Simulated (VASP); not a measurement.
# BaTiO3 (R3m) in VASP: single point with LDA

Aim: the single point of BaTiO3 with LDA.

Everything below comes from runs of VASP 6.6.1. Logs are shortened: lines on timing, memory, paths and dates and some standing lists are left out, and cuts for length are marked.

### 1 The cell of the first run

It takes space group R3m (No. 160, trigonal). The conventional cell has a = 5.576 Å, b = 5.576 Å, c = 6.841 Å, α = 90.00°, β = 90.00°, γ = 120.00°. Within 3.6 Å of Ba (site symmetry 3m) lie 12 O at 2.74 to 2.84 Å and 8 Ti at 3.36 to 3.48 Å. Within 2.5 Å of Ti (site symmetry 3m) lie 6 O at 1.89 to 2.06 Å. O (site symmetry m) has 2 Ti at 1.89 to 2.06 Å within 2.5 Å.

### 2 Single point, LDA

Input file INCAR:

```
SYSTEM = BaTiO3
PREC = Accurate
ENCUT = 520
EDIFF = 1E-7
ISMEAR = -1
SIGMA = 0.01
LREAL = .FALSE.
LASPH = .TRUE.
NELM = 100
ALGO = Normal
ISIF = 2
LWAVE = .FALSE.
LCHARG = .FALSE.
NBANDS = 28
```

Input file KPOINTS:

```
regular mesh
0
G
  7 7 7
  0 0 0
```

Input file POSCAR:

```
BaTiO3
1.0
    2.7881450203      1.6097362617      2.2804955629
   -2.7881450203      1.6097362617      2.2804955629
    0.0000000000     -3.2194725723      2.2804955284
Ba Ti O
1 1 3
Direct
   -0.0010526900     -0.0010526900     -0.0010526900
    0.5075508332      0.5075508332      0.5075508332
    0.4895768185      0.9854492196      0.4895768185
    0.4895768185      0.4895768185      0.9854492196
    0.9854492196      0.4895768185      0.4895768185
```

Potentials or basis: VASP PAW LDA potentials, release 64 (Ba_sv, Ti_sv, O).

Started as:

```console
$ cat potpaw_LDA.64/Ba_sv/POTCAR potpaw_LDA.64/Ti_sv/POTCAR potpaw_LDA.64/O/POTCAR > POTCAR
$ mpirun -np 1 vasp_std > vasp.out
```

OUTCAR:

```text
SYSTEM = BaTiO3
   PREC = Accurate
   ENCUT = 520
   EDIFF = 1E-7
   ISMEAR = -1
   LREAL = .FALSE.
   LASPH = .TRUE.
   NELM = 100
   ISIF = 2

 ion  position               nearest neighbor table
   1  0.999  0.999  0.999-   4 2.74   3 2.74   5 2.74   5 2.79   3 2.79   3 2.79   5 2.79   4 2.79
                             4 2.79   4 2.84   3 2.84   5 2.84   2 3.36   2 3.40   2 3.40   2 3.40
   2  0.508  0.508  0.508-   4 1.89   3 1.89   5 1.89   4 2.06   3 2.06   5 2.06   1 3.36   1 3.40
                             1 3.40   1 3.40   1 3.44   1 3.44   1 3.44   1 3.48
   3  0.490  0.985  0.490-   2 1.89   2 2.06   1 2.74   1 2.79   1 2.79   1 2.84
   4  0.490  0.490  0.985-   2 1.89   2 2.06   1 2.74   1 2.79   1 2.79   1 2.84
   5  0.985  0.490  0.490-   2 1.89   2 2.06   1 2.74   1 2.79   1 2.79   1 2.84

  LATTYP: Found a trigonal (rhomboedric) cell.
 ALAT       =     3.9453343963
 COS(alpha) =     0.0011665542

  Lattice vectors:

 A1 = (   2.7881450203,   1.6097362617,   2.2804955629)
 A2 = (  -2.7881450203,   1.6097362617,   2.2804955629)
 A3 = (   0.0000000000,  -3.2194725723,   2.2804955284)

Analysis of symmetry for initial positions (statically):
=====================================================================
 Subroutine PRICEL returns:
 Original cell was already a primitive cell.

 Routine SETGRP: Setting up the symmetry group for a
 trigonal (rhombohedral) supercell.

 Subroutine GETGRP returns: Found  6 space group operations
 (whereof  6 operations were pure point group operations)
 out of a pool of 12 trial point group operations.

The static configuration has the point symmetry C_3v.

Analysis of symmetry for dynamics (positions and initial velocities):
=====================================================================
 Subroutine PRICEL returns:
 Original cell was already a primitive cell.

 Routine SETGRP: Setting up the symmetry group for a
 trigonal (rhombohedral) supercell.

 Subroutine GETGRP returns: Found  6 space group operations
 (whereof  6 operations were pure point group operations)
 out of a pool of 12 trial point group operations.

The dynamic configuration has the point symmetry C_3v.

 Subroutine INISYM returns: Found  6 space group operations
 (whereof  6 operations are pure point group operations),
 and found     1 'primitive' translations

----------------------------------------------------------------------------------------

                                     Primitive cell

  volume of cell :      61.4116

  direct lattice vectors                    reciprocal lattice vectors
     2.788145020  1.609736262  2.280495563     0.179330701  0.103536627  0.146167062
    -2.788145020  1.609736262  2.280495563    -0.179330701  0.103536627  0.146167062
     0.000000000 -3.219472572  2.280495528     0.000000000 -0.207073258  0.146167060

  length of vectors
     3.945334396  3.945334396  3.945334396     0.253464284  0.253464284  0.253464284

  position of ions in fractional coordinates (direct lattice)
     0.998947310  0.998947310  0.998947310
     0.507550833  0.507550833  0.507550833
     0.489576818  0.985449220  0.489576818
     0.489576818  0.489576818  0.985449220
     0.985449220  0.489576818  0.489576818

  ion indices of the primitive-cell ions
   primitive index   ion index
                 1           1
                 2           2
                 3           3
                 4           4
                 5           5

----------------------------------------------------------------------------------------

 KPOINTS: regular mesh

Automatic generation of k-mesh.
 Grid dimensions read from file:
 generate k-points for:    7    7    7

 Generating k-lattice:

  Cartesian coordinates                     Fractional coordinates (reciprocal lattice)
     0.025618672  0.014790947  0.020881009     0.142857143  0.000000000 -0.000000000
    -0.025618672  0.014790947  0.020881009     0.000000000  0.142857143 -0.000000000
     0.000000000 -0.029581894  0.020881009     0.000000000  0.000000000  0.142857143

  Length of vectors
     0.036209183  0.036209183  0.036209183

  Shift w.r.t. Gamma in fractional coordinates (k-lattice)
     0.000000000  0.000000000  0.000000000

 Subroutine IBZKPT returns following result:
 ===========================================

 Found     44 irreducible k-points:

 Following reciprocal coordinates:
            Coordinates               Weight
  0.000000  0.000000  0.000000      1.000000
  0.142857  0.000000  0.000000      6.000000
  0.285714  0.000000  0.000000      6.000000
  0.428571  0.000000  0.000000      6.000000
  0.142857  0.142857  0.000000      6.000000
  0.285714  0.142857 -0.000000     12.000000
[... 16 lines left out ...]
  0.285714  0.285714  0.142857      6.000000
  0.428571  0.285714  0.142857     12.000000
 [... further k-points ...]
   k-points           NKPTS =     44   k-points in BZ     NKDIM =     44   number of bands    NBANDS=     28
   number of dos      NEDOS =    301   number of ions     NIONS =      5
   total plane-waves  NPLWV =  27000
   dimension x,y,z NGX =    30 NGY =   30 NGZ =   30
   dimension x,y,z NGXF=    60 NGYF=   60 NGZF=   60
   ions per type =               1   1   3
   NGX,Y,Z   is equivalent  to a cutoff of  12.64, 12.64, 12.64 a.u.
   NGXF,Y,Z  is equivalent  to a cutoff of  25.28, 25.28, 25.28 a.u.
 SYSTEM =  BaTiO3
   PREC   = accura    normal or accurate (medium, high low for compatibility)
   ISTART =      0    job   : 0-new  1-cont  2-samecut
   ICHARG =      2    charge: 1-file 2-atom 10-const
   ISPIN  =      1    spin polarized calculation?
   LNONCOLLINEAR =      F non collinear calculations
   LSORBIT =      F    spin-orbit coupling
   LASPH  =      T    aspherical Exc in radial PAW
   ENCUT  =  520.0 eV  38.22 Ry    6.18 a.u.   7.34  7.34  7.34*2*pi/ulx,y,z
   NELM   =    100;   NELMIN=  2; NELMDL= -5     # of ELM steps
   EDIFF  = 0.1E-06   stopping-criterion for ELM
   LREAL  =      F    real-space projection
   EDIFFG = 0.1E-05   stopping-criterion for IOM
   NSW    =      0    number of steps for IOM
   IBRION =     -1    ionic relax: 0-MD 1-quasi-New 2-CG
   NFREE  =      0    steps in history (QN), initial steepest desc. (CG)
   ISIF   =      2    stress and relaxation
   ISYM   =      2    0-nonsym 1-usesym 2-fastsym
   POTIM  = 0.5000    time-step for ionic-motion
   TEBEG  =    0.0;   TEEND  =   0.0 temperature during run
   PSTRESS=    0.0 pullay stress
   NELECT =      40.0000    total number of electrons
   NUPDOWN=      -1.0000    fix difference up-down
   EMIN   =  10.00;   EMAX   =-10.00  energy-range for DOS
   EFERMI =   0.00;   METHOD = LEGACY
   ISMEAR =    -1;   SIGMA  =   0.01  broadening in eV -4-tet -1-fermi 0-gaus
   EFERMI_NEDOS =   21; number of points for ismear=-14 and -15
   IALGO  =     38    algorithm
   IMIX   =      4    mixing-type and parameters
     AMIX     =   0.40;   BMIX     =  1.00
     AMIX_MAG =   1.60;   BMIX_MAG =  1.00
  volume/ion in A,a.u.               =      12.28        82.89
  Fermi-wavevector in a.u.,A,eV,Ry     =   1.419094  2.681700 27.399808  2.013829
  Thomas-Fermi vector in A             =   2.540151
   LORBIT       =      0    0 simple, 1 ext, 2 COOP (PROOUT), +10 PAW based schemes
   GGA     = CA    functional components
   LHFCALC =     F    Hartree Fock is set to
   AEXX    =    0.0000 exact exchange contribution
   IVDW    =     0    specifies the selected vdW correction
   LEPSILON=     F    determine dielectric tensor
   LRPA    =     F    only Hartree local field effects (RPA)
 non-spin polarized calculation
  energy-cutoff  :      520.00
  volume of cell :       61.41
 maximum number of plane-waves:      1675
 NGX is ok and might be reduce to    30
   NGX = 15   NGY = 15   NGZ = 15

 number of electron      40.0000010 magnetization

 Free energy of the ion-electron system (eV)
  ---------------------------------------------------
  ext. energy  EPLUGINS =         0.00000000
  ---------------------------------------------------
  free energy    TOTEN  =       -44.15895187 eV

  energy without entropy =      -44.15895187  energy(sigma->0) =      -44.15895187

 E-fermi :   4.0012     XC(G=0): -11.9526

 val. band max:        3.7730407172   @ k =   0.4286   0.4286   0.4286
 cond. band min:       5.9158078365   @ k =   0.0000   0.0000   0.0000
 fundamental gap:      2.1427671193
 Fermi energy:         4.0011629134

 k-point     1 :       0.0000    0.0000    0.0000
  band No.  band energies     occupation
      1     -51.7002      2.00000
      2     -28.3655      2.00000
      3     -28.3655      2.00000
      4     -28.3582      2.00000
      5     -20.7214      2.00000
      6     -12.8037      2.00000
[... 20 lines left out ...]
     27       8.8041      0.00000
     28      11.5211      0.00000

 k-point     2 :       0.1429    0.0000    0.0000
  band No.  band energies     occupation
      1     -51.6999      2.00000
      2     -28.3767      2.00000
      3     -28.3650      2.00000
      4     -28.3594      2.00000
      5     -20.6928      2.00000
      6     -12.8319      2.00000
[... 20 lines left out ...]
     27       9.2338      0.00000
     28      12.0185      0.00000

 k-point     3 :       0.2857    0.0000    0.0000
  band No.  band energies     occupation
      1     -51.6993      2.00000
      2     -28.4051      2.00000
      3     -28.3638      2.00000
      4     -28.3586      2.00000
      5     -20.6270      2.00000
      6     -12.9756      2.00000
[... 20 lines left out ...]
     27      10.3156      0.00000
     28      12.3618      0.00000

 k-point     4 :       0.4286    0.0000    0.0000
  band No.  band energies     occupation
      1     -51.6989      2.00000
      2     -28.4279      2.00000
      3     -28.3629      2.00000
      4     -28.3577      2.00000
      5     -20.5728      2.00000
      6     -13.1278      2.00000
[... 578 lines left out ...]
     27       9.9329      0.00000
     28      12.1629      0.00000

 k-point    23 :       0.2857    0.2857    0.1429
  band No.  band energies     occupation
      1     -51.6982      2.00000
      2     -28.4034      2.00000
      3     -28.3999      2.00000
      4     -28.3718      2.00000
      5     -20.5363      2.00000
      6     -12.7009      2.00000
[... 20 lines left out ...]
     27      11.7463      0.00000
     28      12.4516      0.00000

 k-point    24 :       0.4286    0.2857    0.1429
  band No.  band energies     occupation
      1     -51.6977      2.00000
      2     -28.4242      2.00000
      3     -28.4001      2.00000
      4     -28.3708      2.00000
      5     -20.4968      2.00000
      6     -12.6670      2.00000
[... 20 lines left out ...]
     27      12.4188      0.00000
     28      12.5592      0.00000

 [... further k-points ...]
[... 5 lines left out ...]
  --------------------------------------------------------------------------------------
  -------------------------------------------------------------------------------------
  Total        0.9355410      0.9355410      0.9163863     -0.0000000      0.0000000     -0.0000000
  in kB       24.4074739     24.4074739     23.9077431     -0.0000000      0.0000000     -0.0000000
  external PRESSURE =      24.2408970 kB  Pullay stress =       0.0000000 kB

 VOLUME and BASIS-vectors are now :
 -----------------------------------------------------------------------------
  energy-cutoff  :      520.00
  volume of cell :       61.41
      direct lattice vectors                 reciprocal lattice vectors
     2.788145020  1.609736262  2.280495563     0.179330701  0.103536627  0.146167062
    -2.788145020  1.609736262  2.280495563    -0.179330701  0.103536627  0.146167062
     0.000000000 -3.219472572  2.280495528     0.000000000 -0.207073258  0.146167060

 POSITION                                       TOTAL-FORCE (eV/Angst)
 -----------------------------------------------------------------------------------
      0.00000     -0.00000      6.83428         0.000000      0.000000     -0.036958
      0.00000     -0.00000      3.47240         0.000000      0.000000     -0.081584
     -1.38256      0.79822      4.48027        -0.028312      0.016346      0.039514
      0.00000     -1.59645      4.48027         0.000000     -0.032691      0.039514
      1.38256      0.79822      4.48027         0.028312      0.016346      0.039514
 -----------------------------------------------------------------------------------
    total drift:                               -0.000000     -0.000004      0.000723

  FREE ENERGIE OF THE ION-ELECTRON SYSTEM (eV)
  ---------------------------------------------------
  free  energy   TOTEN  =       -44.1589518718 eV

  energy  without entropy=      -44.1589518718  energy(sigma->0) =      -44.15895187
```

It took 51 s on 1 thread of Intel Xeon 6975P-C (Granite Rapids), shared host; peak memory 0.19 GiB.

What came out:

| Item | Value |
| --- | --- |
| Free energy | -44.1590 eV |
| Pressure | 2.4 GPa |
| Largest force | 0.082 eV/Å |
| Band gap on the k mesh | 2.14 eV (least direct gap 2.32 eV) |

Forces in eV/Å, atoms in the order of the input:
```
Ba   0.000  0.000 -0.037
Ti   0.000  0.000 -0.082
O   -0.028  0.016  0.040
O    0.000 -0.033  0.040
O    0.028  0.016  0.040
```

Caveat: spin-orbit coupling is left out, which moves the levels of the heavy elements. A k mesh can miss the band edges.
